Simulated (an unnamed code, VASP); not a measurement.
# Cross-check of SiO2 (P3_121) between VASP and the unnamed code, part 2 of 2

One calculation is typed for both programs; each brings its own data sets. How far apart do they land? The cell is taken from a series of runs on this material, whose earlier steps may have relaxed, scaled, displaced or heated it; both programs get it as it stands.

VASP 6.6.1 and the unnamed code.

So far. Step 2 (VASP: single point, PBE0 form with 30 % exact exchange): The run ends at a pressure of -4.03 GPa, with forces up to 0.34 eV/Å.

### 3. The unnamed code: single point, PBE0 form with 30 % exact exchange

Level of this step: the unnamed code beside VASP: Kohn-Sham DFT, plane waves, PBE0 form with 30 % exact exchange (unnamed code).

The unnamed code runs on its PAW soft_1 files.

The same cell, functional and mesh now go to the unnamed code.

Input file input.yaml:

```yaml
crystal:
  lattice:
    - [4.94841373, 0.0, 0.0]
    - [-2.47420687, 4.285452, 0.0]
    - [0.0, 0.0, 10.88264334]
  atoms:
    - { symbol: Si, position: [0.529715, 0.529715, 0.0] }
    - { symbol: Si, position: [0.0, 0.470285, 0.3333333333333] }
    - { symbol: Si, position: [0.470285, 5.169878828456e-26, 0.1666666666667] }
    - { symbol: O, position: [0.267082, 0.412487, 0.3926943333333] }
    - { symbol: O, position: [0.587513, 0.854595, 0.059361] }
    - { symbol: O, position: [0.145405, 0.732918, 0.2260276666667] }
    - { symbol: O, position: [0.412487, 0.267082, 0.1073056666667] }
    - { symbol: O, position: [0.732918, 0.145405, 0.2739723333333] }
    - { symbol: O, position: [0.854595, 0.587513, 0.440639] }
    - { symbol: Si, position: [0.529715, 0.529715, 0.5] }
    - { symbol: Si, position: [0.0, 0.470285, 0.8333333333333] }
    - { symbol: Si, position: [0.470285, 5.169878828456e-26, 0.6666666666667] }
    - { symbol: O, position: [0.267082, 0.412487, 0.8926943333333] }
    - { symbol: O, position: [0.587513, 0.854595, 0.559361] }
    - { symbol: O, position: [0.145405, 0.732918, 0.7260276666667] }
    - { symbol: O, position: [0.412487, 0.267082, 0.6073056666667] }
    - { symbol: O, position: [0.732918, 0.145405, 0.7739723333333] }
    - { symbol: O, position: [0.854595, 0.587513, 0.940639] }
basis:
  ecutwfc: 420.0
  ecutrho_ratio: 4
  xc_grid: 2
  fft_grid_basis: typed
  precision: f64
kpoints:
  mp_grid: { grid: [2, 2, 1] }
  band_path: { path: [VBM, CBM], npoints: 1 }
hamiltonian:
  xc: { preset: pbe0, exx: 0.3 }
  pseudopotentials:
    kind: paw
    paw: { folder: soft_1, O: "soft_1/O.paw", Si: "soft_1/Si.paw" }
scf:
  max_iter: 80
  occupations: { method: fixed }
output:
  forces: true
checkpoint:
  write: "../host.a30.run"
  compress: false
  write_wavefunctions: true
  write_every: 100000
```

Started as:

```console
dft run input.yaml --threads 32 --pin off --max-ram 84787MiB --backend cuda --events-out ev --progress --plain --runs-dir out --max-vram 78GiB
```

Numbers of over 12 decimals in the logs are rounded to 6 here.

Log:

```text
Engine: dft, aarch64-unknown-linux-gnu
Pseudopotentials: kind: paw
Pseudopotential: Si, paw, valence charge 4, recommended cutoff 420 eV (normal), soft_1/Si.paw
Pseudopotential: O, paw, valence charge 6, recommended cutoff 420 eV (normal), soft_1/O.paw
Functional definition: unnamed
  parameter a_1 = 0.3
  exchange = (1 - a_1)*pbe_x + a_1*exact_x
  correlation = pbe_c
davidson cushion auto → on  (no smearing: the cushion is to keep the highest requested band from converging to the state above it; pin scf.eigensolver.cushion to override)
[...]
Crystal: 18 atoms, lattice volume = 230.779 Å³
Basis set: ecut = 420 eV, 4483 PW (Γ), exchange–correlation on 72×72×150 points (8 copies of the dense FFT grid, shifted against one another)
Bands: 66, of which v1, the nominal top of the filled ones, is band 48 counted from 1 (47 counted from 0)
Symmetry: 12 space group operations
Space group: P3121 (ITA 152), of the structure as read, at distance tolerance 6.1e-5 Å
k-points: 2 of 4
Non-local potential: Si, projectors of the file, l = 0: 2, l = 1: 2, l = 2: 1
Non-local potential: O, projectors of the file, l = 0: 2, l = 1: 2, l = 2: 1
PAW form: soft (Blöchl's): semilocal exchange-correlation on the pseudo side does not see the compensation charge
PAW frozen core: Si, regenerated for the run's functional, and the local potential with it (the file was generated under x = pbe(κ = 0.804, μ = 0.219515), c = pbe(β = 0.066725))
PAW frozen core: O, regenerated for the run's functional, and the local potential with it (the file was generated under x = pbe(κ = 0.804, μ = 0.219515), c = pbe(β = 0.066725))
PAW one-centre angular grid: Si, 110 points (default); XC on 64 Gauss nodes
PAW one-centre angular grid: O, 110 points (default); XC on 64 Gauss nodes
Initial density: superposition of atomic densities (chi_scale 0.1, normalization cell, long waves kept (reshape's long-wave potential 0.01 eV rms))
Initial wavefunctions: pseudopotential atomic-orbital guess
[...]
Functional: x = pbe(κ = 0.804, μ = 0.219515), c = pbe(β = 0.066725), warm-up for x = 0.7 pbe(κ = 0.804, μ = 0.219515) + 0.3 exact, c = pbe(β = 0.066725)
SCF iter   1: F=—  HF=-10654.183851 eV  |Δ(HF+E_count)|=         —  Δρ=1.32e-1  dr2=3.62e1  Hψ=488
preconditioner: auto → none  [insulator: Δε(μ)=7.229 eV  Ē_g=18.023 eV  n_scr=50 (ndim 8)  ℏωp=23.9 eV  f_vac=0.005]
SCF iter   2: F=—  HF=-10645.505069 eV  |Δ(HF+E_count)|=    8.68e0  Δρ=6.83e-2  dr2=4.57e0  Hψ=382
[...]
SCF iter   5: F=-10644.475713 eV  HF=-10644.476142 eV  |Δ(HF+E_count)|=   5.67e-4  Δρ=6.92e-4  dr2=9.89e-4  Hψ=426
SCF 1 stopped early in 5 iterations: F = -10644.475713 eV  dr2 = 9.89e-4
  greatest PAW one-centre occupation: 0.860 electrons in one spin orbital (limit 2), on the O atom at site 17 (counted from 0), in its partial waves of l = 0
[...]
Exchange kernel: α = 0.3000, full range, Wigner–Seitz truncation, v(0) = 3255.5783 eV·Å³, q-mesh 2×2×1, nearest image of the exchange supercell L = 9.90 Å, pair-density grid 24×24×54, without the augmentation charges, whose exchange is taken in its separable form by FFT convolution over the k-point mesh (sized by the pseudopotential files, 30×30×75 at the most), smooth part of the exact exchange by density-matrix con
Frozen-core exchange: fock
SCF iter   1: F=—  HF=-10649.523896 eV  |Δ(HF+E_count)|=         —  Δρ=7.93e-3  dr2=1.18e-1  Hψ=686
preconditioner: auto → none  [insulator: Δε(μ)=9.006 eV  Ē_g=20.811 eV  n_scr=50 (ndim 8)  ℏωp=23.9 eV  f_vac=0.115]
SCF iter   2: F=—  HF=-10649.479146 eV  |Δ(HF+E_count)|=   4.48e-2  Δρ=2.12e-3  dr2=1.56e-2  Hψ=440
[...]
SCF iter   6: F=-10649.537411 eV  HF=-10649.537411 eV  |Δ(HF+E_count)|=   9.79e-6  Δρ=1.61e-5  dr2=4.37e-6  Hψ=437
SCF 2 stopped early in 6 iterations: F = -10649.537411 eV  dr2 = 4.37e-6
  Residual-converged pass: ⟨swp⟩=4.0  Hψ=361  notcnv=0  max |occ|·‖R‖ = 6.1e-6 eV (tolerance 6.7e-6 eV)  dr2=4.38e-6  dr2_onsite=7.44e-9  max |Δocc| = 0.0e0
  greatest PAW one-centre occupation: 0.864 electrons in one spin orbital (limit 2), on the O atom at site 17 (counted from 0), in its partial waves of l = 0
hybrid outer 1: dexx = +7.197e-2 eV, tail = 1.49e-4 eV
[...]
Exchange kernel: α = 0.3000, full range, Wigner–Seitz truncation, v(0) = 3255.5783 eV·Å³, q-mesh 2×2×1, nearest image of the exchange supercell L = 9.90 Å, pair-density grid 24×24×54, without the augmentation charges, whose exchange is taken in its separable form by FFT convolution over the k-point mesh (sized by the pseudopotential files, 30×30×75 at the most), smooth part of the exact exchange by density-matrix con
Frozen-core exchange: fock
SCF iter   1: F=—  HF=-10649.538395 eV  |Δ(HF+E_count)|=         —  Δρ=6.59e-5  dr2=2.60e-6  Hψ=319
[...]
SCF iter   2: F=—  HF=-10649.538401 eV  |Δ(HF+E_count)|=   5.66e-6  Δρ=2.54e-5  dr2=8.96e-7  Hψ=558
SCF iter   3: F=—  HF=-10649.538401 eV  |Δ(HF+E_count)|=   7.42e-8  Δρ=9.68e-6  dr2=8.73e-8  Hψ=305
SCF iter   4: F=-10649.538401 eV  HF=-10649.538401 eV  |Δ(HF+E_count)|=   2.37e-7  Δρ=4.59e-6  dr2=1.82e-8  Hψ=479
SCF 3 converged in 4 iterations: F = -10649.538401 eV  dr2 = 1.82e-8
  Residual-converged pass: ⟨swp⟩=3.0  Hψ=334  notcnv=0  max |occ|·‖R‖ = 1.0e-6 eV (tolerance 1.3e-6 eV)  dr2=1.85e-8  dr2_onsite=2.54e-9  max |Δocc| = 0.0e0
hybrid outer 2: dexx = +2.445e-6 eV, tail = 1.01e-7 eV, Δε = 2.04e-3 eV (about 6.50e-5 eV left of the loop's levels), ΔF = 1.40e-3 eV/Å (tail 4.73e-4)
[...]
NSCF: frozen V_eff on 34 k-points
[...]
NSCF: frozen V_eff on 34 k-points
[...]
NSCF: frozen V_eff on 34 k-points
[...]
NSCF: frozen V_eff on 34 k-points
[...]
NSCF: frozen V_eff on 34 k-points
[...]
NSCF: frozen V_eff on 3 k-points
[...]
NSCF: frozen V_eff on 9 k-points
[...]
NSCF: frozen V_eff on 8 k-points
[...]
NSCF: frozen V_eff on 4 k-points
[...]
NSCF: frozen V_eff on 4 k-points
[...]
NSCF: frozen V_eff on 2 k-points
hybrid SCF converged: 2 outer / 10 inner (+5 warm-up), last move |dexx| = 2.45e-6 eV, tail = 1.01e-7 eV
Stability not checked: this state was not tested for a lower state beside it, because the functional holds exact exchange (a hybrid, or Hartree-Fock), whose exchange loop this test does not read (fock_operator; see scf.lower_state_search)
Free energy (F): -10649.538402 eV
Frozen-core exchange: fock
Harris-Foulkes:  -10649.538402 eV  (|F-HF|=1.58e-8)
Internal energy: -10649.538402 eV  (E = F + TS)
E sigma→0 (E₀):  -10649.538402 eV
Fermi energy:    0.194950 eV
--- Per-component energies (eV) ---
  E_band       = -682.693056
  E_kinetic    = 2346.554361
  E_local      = -5891.760610  (includes V_loc(G=0)·N_el)
  E_nonlocal   = 740.331507
  E_hartree    = 2165.827572
  E_xc         = -877.220547
  E_vxc        = -1014.642261  (∫ρ·V_xc dr)
  E_exx        = -379.578190  (= α·E_x^exact, valence–valence)
  E_paw        = -4991.396612  (= ΣΔE_a)
  E_vpaw       = -435.673759  (= ΣTr[D̂ρ^β])
  E_aug_tail   = 0.009922  (compensation charges beyond the density's cutoff)
  E_ewald      = -3761.534787
  E_core_change = -0.771023  (= ΣΔE_core)
  E_smearing   = -0.000000  (= −TS)
  E_closure    = 0.000006  (closes the sum)
  Σ components = -10649.538402   (vs F -10649.538402, Δ=-1.82e-12)
--- Forces (eV/Å), atoms counted from 1 ---
  atom   1  Si     0.01018363     0.01763857     0.00000000
  atom   2  Si     0.01018363    -0.01763857    -0.00000000
  atom   3  Si    -0.02036727    -0.00000000     0.00000000
  atom   4  O     -0.13135859     0.24391099     0.16197279
  atom   5  O     -0.14555382    -0.23571537     0.16197279
  atom   6  O      0.27691241    -0.00819562     0.16197279
  [... 12 more lines of this table ...]
  max |Σ_I F_I| component: 2.78e-17 eV/Å
--- Band table (eV) ---
  k-point 0: bands = ["-20.9457", "-20.4609", "-20.4609", "-19.3646", "-19.3646", "-18.7192", "-18.6995", "-18.6995", "-18.6990", "-18.6872", "-18.6872", "-18.6692", "-9.5687", "-8.4026", "-8.4026", "
  k-point 1: bands = ["-20.4349", "-20.3683", "-19.9439", "-19.9100", "-19.4382", "-19.3210", "-18.7914", "-18.7684", "-18.7331", "-18.7263", "-18.7127", "-18.7071", "-8.5680", "-8.3943", "-7.4853", "
  guard bands above this table: 6 of the run's 66 bands. The solve was not asked for them (output.publish_guard_bands: true or output.eigenvalues: true publishes all)
```

The job ended after 47 s (1 × NVIDIA GB200 (shared by up to 2 runs) with 32 threads of Arm Neoverse V2, shared host; peak memory 1.6 GiB).

The column dr2 measures how far the density is from self-consistency, as an energy; F and HF (Harris–Foulkes) agree once it is small.

### 4. Side by side

Known differences besides the potentials themselves: exact exchange at q = 0 is treated differently, which shows on coarse meshes; VASP keeps PBE cores, the unnamed code makes them for the functional; fixed occupations in the unnamed code, narrow Gaussian smearing in VASP; the cutoff is 420 eV in the unnamed code and 520 eV in VASP; VASP takes a coarser grid for exact exchange (PRECFOCK = Fast). Total energies have different zeros and are not compared.

Compared:

```csv
quantity,unnamed code,VASP,difference
gap on the k mesh (eV),9.020,9.060,-0.040
```

Forces on 8 of the 18 atoms, those with the largest forces and the largest differences (eV/Å; atoms numbered as in POSCAR):

```
atom         unnamed x, y, z            VASP x, y, z
  O7    -0.131, 0.244, 0.162    -0.132, 0.258, 0.173
  O8   -0.146, -0.236, 0.162   -0.156, -0.246, 0.171
  O9    0.277, -0.008, 0.162    0.292, -0.012, 0.171
 O10    0.277, 0.008, -0.162    0.290, 0.014, -0.173
 O12  -0.131, -0.244, -0.162  -0.135, -0.259, -0.171
 O14   -0.146, -0.236, 0.162   -0.156, -0.246, 0.171
 O16    0.277, 0.008, -0.162    0.290, 0.014, -0.173
 O18  -0.131, -0.244, -0.162  -0.135, -0.259, -0.171
```

The forces differ by 9.8 meV/Å r.m.s., which is 6.2 % of the r.m.s. force of 0.160 eV/Å (both taken over all components). A gap on the mesh is an upper bound, since the band edges may lie between its points.

### 5. Summary of results

```json
{"r.m.s. force difference (single point, PBE0 form with 30 % exact exchange)": "9.8 meV/Å", "difference in gap on the k mesh (single point, PBE0 form with 30 % exact exchange)": "-0.040 eV"}
```

**Reading.** The r.m.s. force difference is 9.8 meV/Å (single point, PBE0 form with 30 % exact exchange), within the 12 meV/Å picked in this series as the mark of a large difference. How closely two codes agree says nothing of how well the functional describes the real material.

[Lines on the potential files, build, host, timing and source positions are cut from VASP's logs without a mark.]

[Logs are printed without paths, hosts, clocks, repeated set-up lines and the standing remarks that a program may print on its own settings, such as how far it seeks lower states.]

[Hosts, paths, dates, database ids (printed as entryN), source tags and the programs' standing remarks are cut or masked in the printed files.]

[VASP runs that did not converge can be left out without a line of their own.]
